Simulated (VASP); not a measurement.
# Al2Pd (Fm-3m) in VASP: a series of runs

The runs below take Al2Pd through single point, with r2SCAN.

All numbers are computed with VASP 6.6.1; they aren't measurements. Logs are shortened: lines on timing, memory, paths and dates and some standing lists are left out, and cuts for length are marked.

**1. The cell of the first run**

Symmetry: Fm-3m, No. 225, cubic system. Conventional cell: a = 5.779 Å, b = 5.779 Å, c = 5.779 Å, α = 90.00°, β = 90.00°, γ = 90.00°. Pd (site symmetry m-3m) has 8 Al at 2.50 Å within 3.3 Å. Within 3.3 Å of Al (site symmetry -43m) lie 4 Pd at 2.50 Å and 6 Al at 2.89 Å.

**2. Single point, r2SCAN (volume scaled by 0.94)**

Contents of POSCAR:

```
Al2Pd
1.0
    0.0000000000      2.8893240693      2.8893240693
    2.8893240693      0.0000000000      2.8893240693
    2.8893240693      2.8893240693      0.0000000000
Pd Al
1 2
Direct
    0.0000000000      0.0000000000      0.0000000000
    0.7500000000      0.7500000000      0.7500000000
    0.2500000000      0.2500000000      0.2500000000
```

Contents of INCAR.step1:

```
SYSTEM = Al2Pd
PREC     = Accurate       ! precision mode
ENCUT    = 550            ! plane-wave cutoff, eV
ISMEAR   = -1             ! smearing method
SIGMA    = 0.05           ! smearing width, eV
LREAL    = .False.        ! projectors in reciprocal space
LASPH    = .True.         ! aspherical terms in the spheres
NELM     = 120            ! most SCF steps
NBANDS   = 15             ! bands
GGA      = PE             ! functional
ALGO     = Normal         ! electronic algorithm
EDIFF    = 1E-5           ! SCF threshold, eV
LWAVE    = .True.         ! write WAVECAR
LCHARG   = .False.        ! write CHGCAR
GGA_COMPAT= .False.
```

Contents of INCAR.step2:

```
SYSTEM = Al2Pd
PREC     = Accurate       ! precision mode
ENCUT    = 550            ! plane-wave cutoff, eV
EDIFF    = 1E-6           ! SCF threshold, eV
ISMEAR   = -1             ! smearing method
SIGMA    = 0.05           ! smearing width, eV
LREAL    = .False.        ! projectors in reciprocal space
LASPH    = .True.         ! aspherical terms in the spheres
NELM     = 120            ! most SCF steps
ALGO     = Normal         ! electronic algorithm
ISIF     = 2              ! what is computed and relaxed
LWAVE    = .False.        ! write WAVECAR
LCHARG   = .False.        ! write CHGCAR
METAGGA  = R2SCAN         ! meta-GGA
LMIXTAU  = .True.       
NBANDS   = 15             ! bands
ISTART   = 1            
GGA_COMPAT= .False.
```

Contents of KPOINTS:

```
regular mesh
0
Gamma
  8 8 8
  0 0 0
```

Potentials or basis: VASP PAW PBE potentials, release 64 (Pd, Al).

The run is started by

```
> cat potpaw_PBE.64/Pd/POTCAR potpaw_PBE.64/Al/POTCAR > POTCAR
> cp INCAR.step1 INCAR
> mpirun -np 1 vasp_std > vasp.out
> cp INCAR.step2 INCAR
> mpirun -np 1 vasp_std > vasp.out
```

OUTCAR:

```text
SYSTEM = Al2Pd
   PREC = Accurate
   ENCUT = 550
   EDIFF = 1E-6
   ISMEAR = -1
   LREAL = .False.
   LASPH = .True.
   NELM = 120
   ISIF = 2
   METAGGA = R2SCAN
   ISTART = 1

 ion  position               nearest neighbor table
   1  0.000  0.000  0.000-   2 2.50   3 2.50   2 2.50   2 2.50   3 2.50   2 2.50   3 2.50   3 2.50

   2  0.750  0.750  0.750-   1 2.50   1 2.50   1 2.50   1 2.50   3 2.89   3 2.89   3 2.89   3 2.89
                             3 2.89   3 2.89
   3  0.250  0.250  0.250-   1 2.50   1 2.50   1 2.50   1 2.50   2 2.89   2 2.89   2 2.89   2 2.89
                             2 2.89   2 2.89

  LATTYP: Found a face centered cubic cell.
 ALAT       =     5.7786481386

  Lattice vectors:

 A1 = (   0.0000000000,   2.8893240693,   2.8893240693)
 A2 = (   2.8893240693,   0.0000000000,   2.8893240693)
 A3 = (   2.8893240693,   2.8893240693,   0.0000000000)

Analysis of symmetry for initial positions (statically):
=====================================================================
 Subroutine PRICEL returns:
 Original cell was already a primitive cell.

 Routine SETGRP: Setting up the symmetry group for a
 face centered cubic supercell.

 Subroutine GETGRP returns: Found 48 space group operations
 (whereof 48 operations were pure point group operations)
 out of a pool of 48 trial point group operations.

The static configuration has the point symmetry O_h .

Analysis of symmetry for dynamics (positions and initial velocities):
=====================================================================
 Subroutine PRICEL returns:
 Original cell was already a primitive cell.

 Routine SETGRP: Setting up the symmetry group for a
 face centered cubic supercell.

 Subroutine GETGRP returns: Found 48 space group operations
 (whereof 48 operations were pure point group operations)
 out of a pool of 48 trial point group operations.

The dynamic configuration has the point symmetry O_h .

 Subroutine INISYM returns: Found 48 space group operations
 (whereof 48 operations are pure point group operations),
 and found     1 'primitive' translations

----------------------------------------------------------------------------------------

                                     Primitive cell

  volume of cell :      48.2413

  direct lattice vectors                    reciprocal lattice vectors
     0.000000000  2.889324069  2.889324069    -0.173050855  0.173050855  0.173050855
     2.889324069  0.000000000  2.889324069     0.173050855 -0.173050855  0.173050855
     2.889324069  2.889324069  0.000000000     0.173050855  0.173050855 -0.173050855

  length of vectors
     4.086121285  4.086121285  4.086121285     0.299732873  0.299732873  0.299732873

  position of ions in fractional coordinates (direct lattice)
     0.000000000  0.000000000  0.000000000
     0.750000000  0.750000000  0.750000000
     0.250000000  0.250000000  0.250000000

  ion indices of the primitive-cell ions
   primitive index   ion index
                 1           1
                 2           2
                 3           3

----------------------------------------------------------------------------------------

 KPOINTS: regular mesh

Automatic generation of k-mesh.
 Grid dimensions read from file:
 generate k-points for:    8    8    8

 Generating k-lattice:

  Cartesian coordinates                     Fractional coordinates (reciprocal lattice)
    -0.021631357  0.021631357  0.021631357     0.125000000  0.000000000  0.000000000
     0.021631357 -0.021631357  0.021631357     0.000000000  0.125000000  0.000000000
     0.021631357  0.021631357 -0.021631357     0.000000000  0.000000000  0.125000000

  Length of vectors
     0.037466609  0.037466609  0.037466609

  Shift w.r.t. Gamma in fractional coordinates (k-lattice)
     0.000000000  0.000000000  0.000000000

 Subroutine IBZKPT returns following result:
 ===========================================

 Found     29 irreducible k-points:

 Following reciprocal coordinates:
            Coordinates               Weight
  0.000000  0.000000  0.000000      1.000000
  0.125000  0.000000  0.000000      8.000000
  0.250000  0.000000  0.000000      8.000000
  0.375000  0.000000  0.000000      8.000000
  0.500000  0.000000  0.000000      4.000000
  0.125000  0.125000  0.000000      6.000000
[... 16 lines left out ...]
  0.500000  0.250000  0.125000     48.000000
 -0.375000  0.250000  0.125000     24.000000
 [... further k-points ...]
   k-points           NKPTS =     29   k-points in BZ     NKDIM =     29   number of bands    NBANDS=     15
   number of dos      NEDOS =    301   number of ions     NIONS =      3
   total plane-waves  NPLWV =  32768
   dimension x,y,z NGX =    32 NGY =   32 NGZ =   32
   dimension x,y,z NGXF=    64 NGYF=   64 NGZF=   64
   ions per type =               1   2
   NGX,Y,Z   is equivalent  to a cutoff of  13.02, 13.02, 13.02 a.u.
   NGXF,Y,Z  is equivalent  to a cutoff of  26.04, 26.04, 26.04 a.u.
 SYSTEM =  Al2Pd
   PREC   = accura    normal or accurate (medium, high low for compatibility)
   ISTART =      1    job   : 0-new  1-cont  2-samecut
   ICHARG =      0    charge: 1-file 2-atom 10-const
   ISPIN  =      1    spin polarized calculation?
   LNONCOLLINEAR =      F non collinear calculations
   LSORBIT =      F    spin-orbit coupling
   LASPH  =      T    aspherical Exc in radial PAW
   ENCUT  =  550.0 eV  40.42 Ry    6.36 a.u.   7.81  7.81  7.81*2*pi/ulx,y,z
   NELM   =    120;   NELMIN=  2; NELMDL=  0     # of ELM steps
   EDIFF  = 0.1E-05   stopping-criterion for ELM
   LREAL  =      F    real-space projection
   EDIFFG = 0.1E-04   stopping-criterion for IOM
   NSW    =      0    number of steps for IOM
   IBRION =     -1    ionic relax: 0-MD 1-quasi-New 2-CG
   NFREE  =      0    steps in history (QN), initial steepest desc. (CG)
   ISIF   =      2    stress and relaxation
   ISYM   =      2    0-nonsym 1-usesym 2-fastsym
   POTIM  = 0.5000    time-step for ionic-motion
   TEBEG  =    0.0;   TEEND  =   0.0 temperature during run
   PSTRESS=    0.0 pullay stress
   NELECT =      16.0000    total number of electrons
   NUPDOWN=      -1.0000    fix difference up-down
   EMIN   =  10.00;   EMAX   =-10.00  energy-range for DOS
   EFERMI =   0.00;   METHOD = LEGACY
   ISMEAR =    -1;   SIGMA  =   0.05  broadening in eV -4-tet -1-fermi 0-gaus
   EFERMI_NEDOS =   21; number of points for ismear=-14 and -15
   IALGO  =     38    algorithm
   IMIX   =      4    mixing-type and parameters
     AMIX     =   0.40;   BMIX     =  1.00
     AMIX_MAG =   1.60;   BMIX_MAG =  1.00
  volume/ion in A,a.u.               =      16.08       108.52
  Fermi-wavevector in a.u.,A,eV,Ry     =   1.133205  2.141447 17.471977  1.284154
  Thomas-Fermi vector in A             =   2.269908
   LORBIT       =      0    0 simple, 1 ext, 2 COOP (PROOUT), +10 PAW based schemes
   METAGGA = R2SCAN    functional components
   LHFCALC =     F    Hartree Fock is set to
   AEXX    =    0.0000 exact exchange contribution
   IVDW    =     0    specifies the selected vdW correction
   LEPSILON=     F    determine dielectric tensor
   LRPA    =     F    only Hartree local field effects (RPA)
 non-spin polarized calculation
  energy-cutoff  :      550.00
  volume of cell :       48.24
 maximum number of plane-waves:      1428
   NGX = 15   NGY = 15   NGZ = 15

 number of electron      16.0000000 magnetization

 Free energy of the ion-electron system (eV)
  ---------------------------------------------------
  ext. energy  EPLUGINS =         0.00000000
  ---------------------------------------------------
  free energy    TOTEN  =       -38.26872869 eV

  energy without entropy =      -38.25722486  energy(sigma->0) =      -38.26297677

 E-fermi :   8.3483     XC(G=0): -11.6709

 val. band max:        8.2608273391   @ k =   0.3750   0.2500   0.0000
 cond. band min:       8.3536296868   @ k =  -0.3750   0.2500   0.1250
 fundamental gap:      0.0928023477
 Fermi energy:         8.3482764503

 k-point     1 :       0.0000    0.0000    0.0000
  band No.  band energies     occupation
      1      -2.1608      2.00000
      2       2.9096      2.00000
      3       2.9096      2.00000
      4       2.9096      2.00000
      5       4.1407      2.00000
      6       4.1407      2.00000
      7      12.5899      0.00000
      8      12.5899      0.00000
      9      12.5899      0.00000
     10      12.7551      0.00000
     11      13.4463      0.00000
     12      13.4463      0.00000
     13      13.4463      0.00000
     14      15.6671      0.00000
     15      15.6671      0.00000

 k-point     2 :       0.1250    0.0000    0.0000
  band No.  band energies     occupation
      1      -1.9311      2.00000
      2       2.8060      2.00000
      3       2.9768      2.00000
      4       2.9768      2.00000
      5       4.1220      2.00000
      6       4.1220      2.00000
      7      10.1592      0.00000
      8      11.8077      0.00000
      9      11.8077      0.00000
     10      12.9050      0.00000
     11      14.3596      0.00000
     12      14.3596      0.00000
     13      14.8837      0.00000
     14      14.8837      0.00000
     15      15.1666      0.00000
[... 365 lines left out ...]
      3       3.0968      2.00000
      4       3.5093      2.00000
      5       4.0392      2.00000
      6       4.3953      2.00000
      7       5.5763      2.00000
      8       7.3747      2.00000
      9       8.8722      0.00006
     10      12.5813      0.00000
     11      13.6753      0.00000
     12      15.1582      0.00000
     13      16.4847      0.00000
     14      17.3929      0.00000
     15      18.9247      0.00000

 k-point    24 :      -0.3750    0.2500    0.1250
  band No.  band energies     occupation
      1       1.0235      2.00000
      2       1.9155      2.00000
      3       3.0378      2.00000
      4       3.5273      2.00000
      5       4.1232      2.00000
      6       4.5210      2.00000
      7       4.6322      2.00000
      8       7.3424      2.00000
      9       8.3536      0.94652
     10      12.4602      0.00000
     11      13.6564      0.00000
     12      16.3065      0.00000
     13      16.4954      0.00000
     14      17.5480      0.00000
     15      18.1098      0.00000

 [... further k-points ...]

------------------------ aborting loop because EDIFF is reached ----------------------------------------

  FORCE on cell =-STRESS in cart. coord.  units (eV):
  Direction    XX          YY          ZZ          XY          YZ          ZX
  --------------------------------------------------------------------------------------
  -------------------------------------------------------------------------------------
  Total        2.6183530      2.6183530      2.6183530     -0.0000000     -0.0000000      0.0000000
  in kB       86.9600977     86.9600977     86.9600977     -0.0000000     -0.0000000      0.0000000
  external PRESSURE =      86.9600977 kB  Pullay stress =       0.0000000 kB

 VOLUME and BASIS-vectors are now :
 -----------------------------------------------------------------------------
  energy-cutoff  :      550.00
  volume of cell :       48.24
      direct lattice vectors                 reciprocal lattice vectors
     0.000000000  2.889324069  2.889324069    -0.173050855  0.173050855  0.173050855
     2.889324069  0.000000000  2.889324069     0.173050855 -0.173050855  0.173050855
     2.889324069  2.889324069  0.000000000     0.173050855  0.173050855 -0.173050855

 POSITION                                       TOTAL-FORCE (eV/Angst)
 -----------------------------------------------------------------------------------
      0.00000      0.00000      0.00000        -0.000000     -0.000000      0.000000
      4.33399      4.33399      4.33399         0.000000      0.000000      0.000000
      1.44466      1.44466      1.44466        -0.000000     -0.000000     -0.000000
 -----------------------------------------------------------------------------------
    total drift:                                0.000000     -0.000000      0.000000

  FREE ENERGIE OF THE ION-ELECTRON SYSTEM (eV)
  ---------------------------------------------------
  free  energy   TOTEN  =       -38.2687286892 eV

  energy  without entropy=      -38.2572248608  energy(sigma->0) =      -38.26297677
```

Wall time 35 s (1 thread of Intel Xeon 6975P-C (Granite Rapids), shared host); peak memory 0.19 GiB.

What came out:

```yaml
Free_energy: -38.2687 eV
Pressure: 8.7 GPa
Band_gap_on_the_k_mesh: zero (band 8 reaches 12.59 eV, above the bottom of band 9 at 6.66 eV)
```

Caveat: the PAW data sets were made with another functional, which shifts forces and pressure a little.

**3. Single point, r2SCAN (volume scaled by 0.98)**

Contents of POSCAR:

```
Al2Pd
1.0
    0.0000000000      2.9297394305      2.9297394305
    2.9297394305      0.0000000000      2.9297394305
    2.9297394305      2.9297394305      0.0000000000
Pd Al
1 2
Direct
    0.0000000000      0.0000000000      0.0000000000
    0.7500000000      0.7500000000      0.7500000000
    0.2500000000      0.2500000000      0.2500000000
```

Contents of INCAR.step1:

```
SYSTEM = Al2Pd
ALGO     = Normal         ! electronic algorithm
EDIFF    = 1E-5           ! SCF threshold, eV
ENCUT    = 550            ! plane-wave cutoff, eV
GGA      = PE             ! functional
GGA_COMPAT= .FALSE.      
ISMEAR   = -1             ! smearing method
LASPH    = .TRUE.         ! aspherical terms in the spheres
LCHARG   = .FALSE.        ! write CHGCAR
LREAL    = .FALSE.        ! projectors in reciprocal space
LWAVE    = .TRUE.         ! write WAVECAR
NBANDS   = 15             ! bands
NELM     = 120            ! most SCF steps
PREC     = Accurate       ! precision mode
SIGMA    = 0.05           ! smearing width, eV
```

Contents of INCAR.step2:

```
SYSTEM = Al2Pd
ALGO     = Normal         ! electronic algorithm
EDIFF    = 1E-6           ! SCF threshold, eV
ENCUT    = 550            ! plane-wave cutoff, eV
GGA_COMPAT= .FALSE.      
ISIF     = 2              ! what is computed and relaxed
ISMEAR   = -1             ! smearing method
ISTART   = 1            
LASPH    = .TRUE.         ! aspherical terms in the spheres
LCHARG   = .FALSE.        ! write CHGCAR
LMIXTAU  = .TRUE.       
LREAL    = .FALSE.        ! projectors in reciprocal space
LWAVE    = .FALSE.        ! write WAVECAR
METAGGA  = R2SCAN         ! meta-GGA
NBANDS   = 15             ! bands
NELM     = 120            ! most SCF steps
PREC     = Accurate       ! precision mode
SIGMA    = 0.05           ! smearing width, eV
```

Contents of KPOINTS:

```
k-points
0
G
  8 8 8
  0 0 0
```

Potentials or basis: VASP PAW PBE potentials, release 64 (Pd, Al).

The run is started by

```
> cat potpaw_PBE.64/Pd/POTCAR potpaw_PBE.64/Al/POTCAR > POTCAR
> cp INCAR.step1 INCAR
> mpirun -np 1 vasp_std > vasp.out
> cp INCAR.step2 INCAR
> mpirun -np 1 vasp_std > vasp.out
```

Run time: 36 s. Hardware: 1 thread of Intel Xeon 6975P-C (Granite Rapids), shared host; peak memory 0.19 GiB.

Results (log left out):

| Quantity | Value |
| --- | --- |
| Free energy | -38.3401 eV |
| Pressure | 2.6 GPa |
| Band gap on the k mesh | zero (band 8 reaches 12.06 eV, above the bottom of band 9 at 6.23 eV) |

Levels at points of the mesh, in eV from the Fermi level:
```
           k point  band 4  band 5  band 6  band 7  band 8  band 9  band 10  band 11  band 12  band 13
(0.00, 0.00, 0.00)   -5.20   -4.01   -4.01    4.03    4.22    4.22     4.22     4.89     4.89     4.89
(0.50, 0.00, 0.00)   -4.91   -3.82   -3.82   -3.60    1.23    1.23     4.49     4.71     4.71     6.15
(0.50, 0.50, 0.00)   -4.08   -4.08   -3.60   -3.01   -1.61   -1.61     2.58     3.46     8.73    11.65
```

Caveat: the PAW data sets were made with another functional, which shifts forces and pressure a little.
